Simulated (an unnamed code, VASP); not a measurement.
**Cross-check of AlCo between VASP and the unnamed code**

Wanted: the spread between two codes on one cell, functional and k mesh. The cell is taken from a series of runs on this material, whose earlier steps may have relaxed, scaled, displaced or heated it; both programs get it as it stands.

Calculated with the unnamed code; plane waves, with VASP 6.6.1 beside it; PBEsol.

### 1. The structure

It takes space group P4/mmm (No. 123, tetragonal). Conventional cell: a = 2.794 Å, b = 2.794 Å, c = 2.851 Å, α = 90.00°, β = 90.00°, γ = 90.00°. Nearest to Al lie 8 Co at 2.44 Å. Co has 8 Al at 2.44 Å nearest. Farther neighbours are not listed.

As a file:

```cif
data_structure
_symmetry_space_group_name_H-M 'P4/mmm'
_symmetry_Int_Tables_number 123
_cell_length_a 2.7940
_cell_length_b 2.7940
_cell_length_c 2.8511
_cell_angle_alpha 90.000
_cell_angle_beta 90.000
_cell_angle_gamma 90.000
_cell_volume 22.26
loop_
_atom_site_label
_atom_site_type_symbol
_atom_site_symmetry_multiplicity
_atom_site_Wyckoff_symbol
_atom_site_fract_x
_atom_site_fract_y
_atom_site_fract_z
_atom_site_occupancy
Al1 Al 1 a 0.00000 0.00000 0.00000 1
Co1 Co 1 d 0.50000 0.50000 0.50000 1
```

### 2. The unnamed code: zone-centre phonons, PBEsol

The unnamed code runs on its PAW soft_1 files.

Second derivatives magnify differences that forces hide, and they need a tight electronic threshold.

The input, input.yaml:

```yaml
crystal:
  lattice:
    - [2.7939868393, 0.0, 0.0]
    - [0.0, 2.7939868393, 0.0]
    - [0.0, 0.0, 2.8511024873]
  atoms:
    - { symbol: Al, position: [0.0, 0.0, 0.0] }
    - { symbol: Co, position: [0.5, 0.5, 0.5] }
kpoints:
  mp_grid: { grid: [16, 16, 16] }
hamiltonian:
  xc: pbesol
  pseudopotentials: { kind: paw, paw: { folder: soft_1 }, xc_functional: pbe }
scf:
  occupations: { method: methfessel_paxton, width: 0.2 }
output:
  eigenvalues: true
phonons:
  method: dfpt
```

Started as:

```console
$ dft run input.yaml --threads 4 --pin off --max-ram 10240MiB --backend cpu --events-out ev --progress --plain --runs-dir out
```

Numbers of over 12 decimals in the logs are rounded to 6 here.

What it wrote:

```text
zone centre: on kpoints.mp_grid the ground state, and the responses unless they are solved on pairs of k-points, stand on 729 of the mesh's 4096 k-points, reduced under 8 symmetry operations, with k and −k counted as one. Each operation leaves every solved displacement unchanged or reverses it
Engine: dft, aarch64-unknown-linux-gnu
Pseudopotentials: kind: paw
Pseudopotential: Al, paw, valence charge 3, recommended cutoff 420 eV (normal), soft_1/Al.paw
Pseudopotential: Co, paw, valence charge 17, recommended cutoff 420 eV (normal), soft_1/Co.paw
Functional definition: PBEsol
  exchange = pbesol_x
  correlation = pbesol_c
Crystal: 2 atoms, lattice volume = 22.257 Å³
Basis set: ecut = 420 eV, 453 PW (Γ), exchange–correlation on 40×40×40 points (8 copies of the dense FFT grid, shifted against one another)
Bands: 14, of which v1, the nominal top of the filled ones, is band 10 counted from 1 (9 counted from 0)
Symmetry: 16 space group operations
k-points: 729 of 4096 (irreducible under 8 space group operations)
Non-local potential: Al, projectors of the file, l = 0: 2, l = 1: 2, l = 2: 1
Non-local potential: Co, projectors of the file, l = 0: 3, l = 1: 2, l = 2: 3, l = 3: 1
PAW form: soft (Blöchl's): semilocal exchange-correlation on the pseudo side does not see the compensation charge
PAW frozen core: Al, regenerated for the run's functional, and the local potential with it (the file was generated under x = pbe(κ = 0.804, μ = 0.219515), c = pbe(β = 0.066725))
PAW frozen core: Co, regenerated for the run's functional, and the local potential with it (the file was generated under x = pbe(κ = 0.804, μ = 0.219515), c = pbe(β = 0.066725))
PAW one-centre angular grid: Al, 110 points (default); XC on 64 Gauss nodes
PAW one-centre angular grid: Co, 590 points (default); XC on 64 Gauss nodes
Initial density: superposition of atomic densities (chi_scale 0.1, normalization cell, long waves kept (reshape's long-wave potential 0.00 eV rms))
Initial wavefunctions: pseudopotential atomic-orbital guess
Functional: x = pbesol(κ = 0.804, μ = 0.123457), c = pbesol(β = 0.046)
SCF iter   1: F=—  HF=-5618.983806 eV  |F-HF|=—  |Δ(HF+E_count)|=         —  Δρ=6.87e-2  dr2=8.96e-1  ethr=3.10e-3  ⟨swp⟩=4.1  Hψ=46351  notcnv=0
preconditioner: auto → none  [metal: Δε(μ)=0.014 eV  Ē_g=8.767 eV  σ=0.200 eV  W_gap=0.06  n_scr=6 (ndim 8)  ℏωp=27.3 eV  f_vac=0.000  D(μ)=0.88/eV (n_scr^D=6)  sad-step TF]
SCF iter   2: F=—  HF=-5618.970973 eV  |F-HF|=—  |Δ(HF+E_count)|=   1.28e-2  S|Δr|=    0.00e0  Δρ=7.53e-2  dr2=1.10e0  ethr=3.10e-3  ⟨swp⟩=1.0  Hψ=16038  notcnv=0
SCF iter   3: F=—  HF=-5618.780889 eV  |F-HF|=—  |Δ(HF+E_count)|=   1.90e-1  S|Δr|=    0.00e0  Δρ=1.34e-2  dr2=3.32e-2  ethr=3.10e-3  ⟨swp⟩=2.2  Hψ=13978  notcnv=0
SCF iter   4: F=—  HF=-5618.774317 eV  |F-HF|=—  |Δ(HF+E_count)|=   6.57e-3  S|Δr|=    0.00e0  Δρ=4.41e-3  dr2=3.22e-3  ethr=1.66e-4  ⟨swp⟩=1.1  Hψ=15649  notcnv=0  defer=16
SCF iter   5: F=—  HF=-5618.773600 eV  |F-HF|=—  |Δ(HF+E_count)|=   7.17e-4  S|Δr|=    0.00e0  Δρ=4.93e-4  dr2=4.05e-5  ethr=1.61e-5  ⟨swp⟩=1.6  Hψ=11964  notcnv=0  defer=16
SCF iter   6: F=—  HF=-5618.773582 eV  |F-HF|=—  |Δ(HF+E_count)|=   1.74e-5  S|Δr|=    0.00e0  Δρ=5.01e-5  dr2=3.05e-7  ethr=2.03e-7  ⟨swp⟩=2.2  Hψ=14670  notcnv=0  defer=16
SCF iter   7: F=—  HF=-5618.773579 eV  |F-HF|=—  |Δ(HF+E_count)|=   3.91e-6  S|Δr|=    0.00e0  Δρ=5.16e-6  dr2=2.12e-9  ethr=1.53e-9  ⟨swp⟩=2.1  Hψ=17032  notcnv=0  defer=16
SCF iter   8: F=—  HF=-5618.773579 eV  |F-HF|=—  |Δ(HF+E_count)|=   3.08e-9  S|Δr|=    0.00e0  Δρ=5.19e-7  dr2=3.85e-11  ethr=1.06e-11  ⟨swp⟩=2.3  Hψ=15333  notcnv=0  defer=16
SCF iter   9: F=-5618.773579 eV  HF=-5618.773579 eV  |F-HF|=1.82e-12  |Δ(HF+E_count)|=  3.09e-11  S|Δr|=    0.00e0  Δρ=6.43e-8  dr2=3.67e-13  ethr=1.00e-12  ⟨swp⟩=5.1  Hψ=41558  notcnv=0
SCF 1 converged in 9 iterations: F = -5618.773579 eV  dr2 = 3.67e-13
  greatest PAW one-centre occupation: 1.001 electrons in one spin orbital (limit 2), on the Co atom at site 1 (counted from 0), in its partial waves of l = 1
DFPT response loops at Γ: preconditioner auto → Kerker (q_TF=auto, 2.680 Å⁻¹) (partly filled bands, converged f_vac=0.000); β = 1.00, the filter's whole step (`scf.mixing.beta` (0.50) is not read by the response loops under this deck's `scf.mixing.preconditioner`; to damp them name `kerker` or `kerker_dos`, under which they read `scf.mixing.beta`, and type it under 1.00, their step now; both keys bind the ground state too); Broyden in place of MSR1
SCF converged after 9 iterations
Stability not checked: this state was not tested for a lower state beside it, because cold or Methfessel-Paxton smearing, or corrected tetrahedra, fill the levels in a way that the test cannot read (fill_not_monotonic; see scf.lower_state_search)
Free energy (F): -5618.773579 eV
Harris-Foulkes:  -5618.773579 eV  (|F-HF|=1.82e-12)
Internal energy: -5618.774419 eV  (E = F + TS)
E sigma→0 (E₀):  -5618.773789 eV
Entropy (-TS):   0.000841 eV (0.420 meV/atom)
Fermi energy:    15.023160 eV
--- Per-component energies (eV) ---
  E_band       = -273.410036
  E_kinetic    = 323.608586
  E_local      = -3444.733454  (includes V_loc(G=0)·N_el)
  E_nonlocal   = 450.303331
  E_hartree    = 1557.766449
  E_xc         = -131.953069
  E_vxc        = -151.498366  (∫ρ·V_xc dr)
  E_paw        = -2000.652265  (= ΣΔE_a)
  E_vpaw       = -566.622984  (= ΣTr[D̂ρ^β])
  E_aug_tail   = -0.000018  (compensation charges beyond the density's cutoff)
  E_ewald      = -2373.321538
  E_core_change = 0.207559  (= ΣΔE_core)
  E_smearing   = 0.000841  (= −TS)
  E_closure    = -0.000000  (closes the sum)
  Σ components = -5618.773579   (vs F -5618.773579, Δ=0.00e0)
--- Band table (eV; the first three rows and the last of 729) ---
  k-point 0: bands = [... 6 lower, 11.8650, 14.1432, 14.1432, 14.2204, 20.6660, 21.4193, 21.4193, 23.8254]
  k-point 1: bands = [... 6 lower, 11.8856, 14.1040, 14.1040, 14.2245, 19.9812, 21.5224, 21.5224, 23.9597]
  k-point 2: bands = [... 6 lower, 11.9447, 13.9960, 13.9960, 14.2361, 18.7105, 21.8221, 21.8221, 23.9124]
  k-point 728: bands = [... 6 lower, 10.9028, 14.7720, 14.8470, 17.3131, 17.3886, 17.3886, 19.5257, 20.5406]
--- Phonons (Γ-DFPT): 4 representative perturbations + reference, on 729 of 4096 k-points (Σ response iterations 12) ---
  k mesh reduced under 8 symmetry operations, with k and −k counted as one. Each operation leaves every solved displacement unchanged or reverses it
  ASR residual: 2.143e-5 → 0.000e0 eV/Å²; symmetrization residual: 2.082e-6 eV/Å²
  ASR residual per site (eV/Å²): 1.50e-5 2.14e-5
  Γ frequencies (cm⁻¹): 0.00 0.00 0.00 345.18 345.18 346.77
  non-analytic LO–TO correction: not included (Born effective charges unavailable; polar crystals: no LO–TO splitting at Γ)
```

Run time: 18 s. Hardware: 4 threads of Arm Neoverse V2, shared host; peak memory 0.92 GiB.

(Part 1 of 2 ends here.)

[Lines on the potential files, build, host, timing and source positions are cut from VASP's logs without a mark.]

[Logs are printed without paths, hosts, clocks, repeated set-up lines and the standing remarks that a program may print on its own settings, such as how far it seeks lower states.]

[Hosts, paths, dates, database ids (printed as entryN), source tags and the programs' standing remarks are cut or masked in the printed files.]

[VASP runs that did not converge can be left out without a line of their own.]
